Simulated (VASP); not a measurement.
# IrF4 (Pm-3m) in VASP: relaxation of cell and atoms with PBE

Aim: the relaxation of cell and atoms of IrF4 with PBE.

Everything below comes from runs of VASP 6.6.1. Logs are shortened: lines on timing, memory, paths and dates and some standing lists are left out, and cuts for length are marked.

**1. The cell of the first run**

It takes space group Pm-3m (No. 221, cubic). Conventional cell: a = 3.947 Å, b = 3.947 Å, c = 3.947 Å, α = 90.00°, β = 90.00°, γ = 90.00°. Ir (site symmetry m-3m) is surrounded by 6 F at 1.97 Å. F (site symmetry m-3m) is surrounded by 12 F at 2.79 Å. F (site symmetry 4/mmm) is surrounded by 2 Ir at 1.97 Å.

The cell was built by a generator and needn't be a form met in nature.

**2. Relaxation of cell and atoms, PBE, collinear spin, typed start (species swapped into the Ni4N type (Pm-3m, No. 221))**

INCAR reads:

```
SYSTEM = IrF4
PREC = Accurate
ENCUT = 600
EDIFF = 1E-7
ISMEAR = 0
SIGMA = 0.1
LREAL = .FALSE.
LASPH = .TRUE.
NELM = 150
ALGO = Normal
ISIF = 3
LWAVE = .FALSE.
LCHARG = .FALSE.
ISPIN = 2
MAGMOM = 0.28 0.45 0 0 0
LORBIT = 11
LMAXMIX = 4
GGA = PE
IBRION = 2
NSW = 100
EDIFFG = -0.01
```

KPOINTS reads:

```
regular mesh
0
G
  10 10 10
  0 0 0
```

POSCAR reads:

```
IrF4
1.0
    3.9474036200      0.0000000000      0.0000000000
    0.0000000000      3.9474036200      0.0000000000
    0.0000000000      0.0000000000      3.9474036200
Ir F
1 4
Direct
    0.5000000000      0.5000000000      0.5000000000
    0.0000000000      0.0000000000      0.0000000000
    0.5000000000      0.5000000000      0.0000000000
    0.5000000000      0.0000000000      0.5000000000
    0.0000000000      0.5000000000      0.5000000000
```

Potentials or basis: VASP PAW PBE potentials, release 64 (Ir, F).

Run with:

```
$ cat potpaw_PBE.64/Ir/POTCAR potpaw_PBE.64/F/POTCAR > POTCAR
$ mpirun -np 1 vasp_std > vasp.out
```

OUTCAR:

```text
SYSTEM = IrF4
   PREC = Accurate
   ENCUT = 600
   EDIFF = 1E-7
   ISMEAR = 0
   LREAL = .FALSE.
   LASPH = .TRUE.
   NELM = 150
   ISIF = 3
   ISPIN = 2
   LORBIT = 11
   GGA = PE
   IBRION = 2
   NSW = 100
   EDIFFG = -0.01

 ion  position               nearest neighbor table
   1  0.500  0.500  0.500-   3 1.97   4 1.97   5 1.97   3 1.97   4 1.97   5 1.97
   2  0.000  0.000  0.000-
   3  0.500  0.500  0.000-   1 1.97   1 1.97
   4  0.500  0.000  0.500-   1 1.97   1 1.97
   5  0.000  0.500  0.500-   1 1.97   1 1.97

  LATTYP: Found a simple cubic cell.
 ALAT       =     3.9474036200

  Lattice vectors:

 A1 = (   3.9474036200,   0.0000000000,   0.0000000000)
 A2 = (   0.0000000000,   3.9474036200,   0.0000000000)
 A3 = (   0.0000000000,   0.0000000000,   3.9474036200)

Analysis of symmetry for initial positions (statically):
=====================================================================
 Subroutine PRICEL returns:
 Original cell was already a primitive cell.

 Routine SETGRP: Setting up the symmetry group for a
 simple cubic supercell.

 Subroutine GETGRP returns: Found 48 space group operations
 (whereof 48 operations were pure point group operations)
 out of a pool of 48 trial point group operations.

The static configuration has the point symmetry O_h .

Analysis of symmetry for dynamics (positions and initial velocities):
=====================================================================
 Subroutine PRICEL returns:
 Original cell was already a primitive cell.

 Routine SETGRP: Setting up the symmetry group for a
 simple cubic supercell.

 Subroutine GETGRP returns: Found 48 space group operations
 (whereof 48 operations were pure point group operations)
 out of a pool of 48 trial point group operations.

The dynamic configuration has the point symmetry O_h .

Analysis of structural, dynamic, and magnetic symmetry:
=====================================================================
 Subroutine PRICEL returns:
 Original cell was already a primitive cell.

 Routine SETGRP: Setting up the symmetry group for a
 simple cubic supercell.

 Subroutine GETGRP returns: Found 48 space group operations
 (whereof 48 operations were pure point group operations)
 out of a pool of 48 trial point group operations.

The overall configuration has the point symmetry O_h .

 Subroutine INISYM returns: Found 48 space group operations
 (whereof 48 operations are pure point group operations),
 and found     1 'primitive' translations

----------------------------------------------------------------------------------------

                                     Primitive cell

  volume of cell :      61.5084

  direct lattice vectors                    reciprocal lattice vectors
     3.947403620  0.000000000  0.000000000     0.253331074  0.000000000  0.000000000
     0.000000000  3.947403620  0.000000000     0.000000000  0.253331074  0.000000000
     0.000000000  0.000000000  3.947403620     0.000000000  0.000000000  0.253331074

  length of vectors
     3.947403620  3.947403620  3.947403620     0.253331074  0.253331074  0.253331074

  position of ions in fractional coordinates (direct lattice)
     0.500000000  0.500000000  0.500000000
     0.000000000  0.000000000  0.000000000
     0.500000000  0.500000000  0.000000000
     0.500000000  0.000000000  0.500000000
     0.000000000  0.500000000  0.500000000

  ion indices of the primitive-cell ions
   primitive index   ion index
                 1           1
                 2           2
                 3           3
                 4           4
                 5           5

----------------------------------------------------------------------------------------

 KPOINTS: regular mesh

Automatic generation of k-mesh.
 Grid dimensions read from file:
 generate k-points for:   10   10   10

 Generating k-lattice:

  Cartesian coordinates                     Fractional coordinates (reciprocal lattice)
     0.025333107  0.000000000  0.000000000     0.100000000  0.000000000  0.000000000
     0.000000000  0.025333107  0.000000000     0.000000000  0.100000000  0.000000000
     0.000000000  0.000000000  0.025333107     0.000000000  0.000000000  0.100000000

  Length of vectors
     0.025333107  0.025333107  0.025333107

  Shift w.r.t. Gamma in fractional coordinates (k-lattice)
     0.000000000  0.000000000  0.000000000

 Subroutine IBZKPT returns following result:
 ===========================================

 Found     56 irreducible k-points:

 Following reciprocal coordinates:
            Coordinates               Weight
  0.000000  0.000000  0.000000      1.000000
  0.100000  0.000000  0.000000      6.000000
  0.200000  0.000000  0.000000      6.000000
  0.300000  0.000000  0.000000      6.000000
  0.400000  0.000000  0.000000      6.000000
  0.500000  0.000000  0.000000      3.000000
[... 16 lines left out ...]
  0.200000  0.100000  0.100000     24.000000
  0.300000  0.100000  0.100000     24.000000
 [... further k-points ...]
   k-points           NKPTS =     56   k-points in BZ     NKDIM =     56   number of bands    NBANDS=     22
   number of dos      NEDOS =    301   number of ions     NIONS =      5
   total plane-waves  NPLWV =  32768
   dimension x,y,z NGX =    32 NGY =   32 NGZ =   32
   dimension x,y,z NGXF=    64 NGYF=   64 NGZF=   64
   ions per type =               1   4
   NGX,Y,Z   is equivalent  to a cutoff of  13.48, 13.48, 13.48 a.u.
   NGXF,Y,Z  is equivalent  to a cutoff of  26.95, 26.95, 26.95 a.u.
 SYSTEM =  IrF4
   PREC   = accura    normal or accurate (medium, high low for compatibility)
   ISTART =      0    job   : 0-new  1-cont  2-samecut
   ICHARG =      2    charge: 1-file 2-atom 10-const
   ISPIN  =      2    spin polarized calculation?
   LNONCOLLINEAR =      F non collinear calculations
   LSORBIT =      F    spin-orbit coupling
   LASPH  =      T    aspherical Exc in radial PAW
   ENCUT  =  600.0 eV  44.10 Ry    6.64 a.u.   7.88  7.88  7.88*2*pi/ulx,y,z
   NELM   =    150;   NELMIN=  2; NELMDL= -5     # of ELM steps
   EDIFF  = 0.1E-06   stopping-criterion for ELM
   LREAL  =      F    real-space projection
   EDIFFG = -.1E-01   stopping-criterion for IOM
   NSW    =    100    number of steps for IOM
   IBRION =      2    ionic relax: 0-MD 1-quasi-New 2-CG
   NFREE  =      1    steps in history (QN), initial steepest desc. (CG)
   ISIF   =      3    stress and relaxation
   ISYM   =      2    0-nonsym 1-usesym 2-fastsym
   POTIM  = 0.5000    time-step for ionic-motion
   TEBEG  =    0.0;   TEEND  =   0.0 temperature during run
   PSTRESS=    0.0 pullay stress
   NELECT =      37.0000    total number of electrons
   NUPDOWN=      -1.0000    fix difference up-down
   EMIN   =  10.00;   EMAX   =-10.00  energy-range for DOS
   EFERMI =   0.00;   METHOD = LEGACY
   ISMEAR =     0;   SIGMA  =   0.10  broadening in eV -4-tet -1-fermi 0-gaus
   EFERMI_NEDOS =   21; number of points for ismear=-14 and -15
   IALGO  =     38    algorithm
   IMIX   =      4    mixing-type and parameters
     AMIX     =   0.40;   BMIX     =  1.00
     AMIX_MAG =   1.60;   BMIX_MAG =  1.00
  volume/ion in A,a.u.               =      12.30        83.02
  Fermi-wavevector in a.u.,A,eV,Ry     =   1.381966  2.611536 25.984797  1.909829
  Thomas-Fermi vector in A             =   2.506701
   LORBIT       =     11    0 simple, 1 ext, 2 COOP (PROOUT), +10 PAW based schemes
   GGA     = PE    functional components
   LHFCALC =     F    Hartree Fock is set to
   AEXX    =    0.0000 exact exchange contribution
   IVDW    =     0    specifies the selected vdW correction
   LEPSILON=     F    determine dielectric tensor
   LRPA    =     F    only Hartree local field effects (RPA)
 conjugate gradient relaxation of ions
 spin polarized calculation
 Gauss-broadening in eV      SIGMA  =   0.10
  energy-cutoff  :      600.00
  volume of cell :       61.51
 maximum number of plane-waves:      2103
 NGX is ok and might be reduce to    32
   NGX = 15   NGY = 15   NGZ = 15

--------------------------------------- Ionic step        1  -------------------------------------------

 number of electron      36.9999971 magnetization       0.1313730

 number of electron      36.9999973 magnetization      -0.5146048

 Free energy of the ion-electron system (eV)
  ---------------------------------------------------
  ext. energy  EPLUGINS =         0.00000000
  ---------------------------------------------------
  free energy    TOTEN  =       -19.97073922 eV

  energy without entropy =      -19.92826608  energy(sigma->0) =      -19.94950265

------------------------ aborting loop because EDIFF is reached ----------------------------------------

  FORCE on cell =-STRESS in cart. coord.  units (eV):
  Direction    XX          YY          ZZ          XY          YZ          ZX
  --------------------------------------------------------------------------------------
  -------------------------------------------------------------------------------------
  Total        1.2017122      1.2017122      1.2017122     -0.0000000      0.0000000     -0.0000000
  in kB       31.3023144     31.3023144     31.3023144     -0.0000000      0.0000000     -0.0000000
  external PRESSURE =      31.3023144 kB  Pullay stress =       0.0000000 kB
[... 24 lines left out ...]
  energy  without entropy=      -19.9282660751  energy(sigma->0) =      -19.94950265

--------------------------------------- Ionic step        2  -------------------------------------------

 number of electron      37.0000023 magnetization      -0.7590468

 E-fermi :   0.2862     XC(G=0):  -9.9787

 val. band max:        0.2835104399   @ k =   0.4000   0.3000   0.2000
 cond. band min:       0.2873081638   @ k =   0.1000   0.0000   0.0000
 fundamental gap:      0.0037977240
 Fermi energy:         0.2861559259

 spin component 1

 k-point     1 :       0.0000    0.0000    0.0000
  band No.  band energies     occupation
      1     -23.7949      1.00000
      2     -23.3539      1.00000
      3     -23.3539      1.00000
      4     -18.4661      1.00000
      5      -5.9893      1.00000
      6      -5.9893      1.00000
[... 1231 lines left out ...]
  energy  without entropy=      -19.9380410273  energy(sigma->0) =      -19.96144530

--------------------------------------- Ionic step        3  -------------------------------------------

 number of electron      37.0000012 magnetization      -0.6674641

 Free energy of the ion-electron system (eV)
  ---------------------------------------------------
  ext. energy  EPLUGINS =         0.00000000
  ---------------------------------------------------
  free energy    TOTEN  =       -19.98622227 eV

  energy without entropy =      -19.93985546  energy(sigma->0) =      -19.96303887

 E-fermi :   0.3736     XC(G=0): -10.0219

 val. band max:        0.3677511203   @ k =   0.4000   0.4000   0.2000
 cond. band min:       0.3735749709   @ k =   0.1000   0.0000   0.0000
 fundamental gap:      0.0058238506
 Fermi energy:         0.3735594124

 spin component 1

 k-point     1 :       0.0000    0.0000    0.0000
  band No.  band energies     occupation
      1     -23.7829      1.00000
      2     -23.3366      1.00000
      3     -23.3366      1.00000
      4     -18.3807      1.00000
      5      -5.9639      1.00000
      6      -5.9639      1.00000
[... 1227 lines left out ...]
  FREE ENERGIE OF THE ION-ELECTRON SYSTEM (eV)
  ---------------------------------------------------
  free  energy   TOTEN  =       -19.9862222697 eV

  energy  without entropy=      -19.9398554623  energy(sigma->0) =      -19.96303887

 reached required accuracy - stopping structural energy minimisation

 total charge

# of ion       s       p       d       tot
------------------------------------------
    1        0.437   0.576   6.684   7.697
    2        1.741   4.201   0.000   5.942
    3        1.730   4.326   0.000   6.056
    4        1.730   4.326   0.000   6.056
    5        1.730   4.326   0.000   6.056
--------------------------------------------------
tot          7.369  17.755   6.684  31.808

 magnetization (x)

# of ion       s       p       d       tot
------------------------------------------
    1        0.000  -0.000  -0.145  -0.144
    2       -0.002  -0.369   0.000  -0.371
    3       -0.001  -0.029   0.000  -0.030
    4       -0.001  -0.029   0.000  -0.030
    5       -0.001  -0.029   0.000  -0.030
--------------------------------------------------
tot         -0.003  -0.456  -0.145  -0.604
```

Run time: 8.9 min. Hardware: 1 thread of Intel Xeon Platinum 8259CL at 2.50GHz (Skylake/Cascade Lake), shared host; peak memory 0.31 GiB.

What came out:

* Free energy: -19.9862 eV
* Relaxed volume: 12.63 Å³/atom
* Relaxed cell: a = 3.982 Å, b = 3.982 Å, c = 3.982 Å, α = 90.00°, β = 90.00°, γ = 90.00°
* Space group after relaxing (to 0.05 Å): Pm-3m (No. 221)
* Energy gained by relaxing: 3.1 meV/atom
* Ionic steps: 3
* Pressure after relaxing: 0.0 GPa
* Band gap on the k mesh: none (metal or under the smearing width)
* Net moment: -0.67 μB per cell
* Site moments: Ir -0.14; F -0.37, -0.03 μB
* Valence electrons inside the program's atomic spheres: Ir 7.70; F 5.94, 6.06

The path:
| step | energy change (eV) | largest force (eV/Å) | pressure (GPa) | volume (Å³) |
| --- | --- | --- | --- | --- |
| 1 | 0.0000 | 0.0000 | 3.13 | 61.51 |
| 2 | -0.0141 | 0.0000 | -0.84 | 63.67 |
| 3 | -0.0155 | 0.0000 | 0.00 | 63.15 |

Final structure:
```
Ir F
1.0
     3.98232    0.00000    0.00000
     0.00000    3.98232    0.00000
     0.00000    0.00000    3.98232
Ir F
1 4
Direct
  0.50000 0.50000 0.50000
  0.00000 0.00000 0.00000
  0.50000 0.50000 0.00000
  0.50000 0.00000 0.50000
  0.00000 0.50000 0.50000
```

Levels at points of the mesh, in eV from the Fermi level:
Spin up:
| k point | band 15 | band 16 | band 17 | band 18 | band 19 | band 20 | band 21 | band 22 |
| --- | --- | --- | --- | --- | --- | --- | --- | --- |
| (0.00, 0.00, 0.00) | -2.14 | -2.14 | -0.46 | -0.46 | 0.01 | 0.01 | 0.01 | 4.41 |
| (0.50, 0.00, 0.00) | -0.46 | -0.45 | -0.44 | -0.44 | -0.08 | -0.08 | 1.81 | 7.74 |
| (0.50, 0.50, 0.00) | -0.43 | -0.20 | -0.16 | -0.16 | 0.37 | 0.52 | 4.30 | 9.25 |
| (0.50, 0.50, 0.50) | -0.17 | -0.17 | 0.49 | 0.49 | 0.49 | 4.31 | 4.31 | 10.81 |
Spin down:
| k point | band 16 | band 17 | band 18 | band 19 | band 20 | band 21 | band 22 |
| --- | --- | --- | --- | --- | --- | --- | --- |
| (0.00, 0.00, 0.00) | -2.25 | -0.65 | -0.65 | -0.65 | -0.57 | -0.57 | 4.34 |
| (0.50, 0.00, 0.00) | -0.75 | -0.75 | -0.56 | -0.55 | -0.55 | 1.70 | 7.66 |
| (0.50, 0.50, 0.00) | -0.80 | -0.54 | -0.54 | 0.27 | 0.42 | 4.22 | 9.20 |
| (0.50, 0.50, 0.50) | -0.77 | 0.33 | 0.33 | 0.33 | 4.22 | 4.22 | 10.76 |

The run has no spin-orbit coupling, so splittings on Ir are missing.
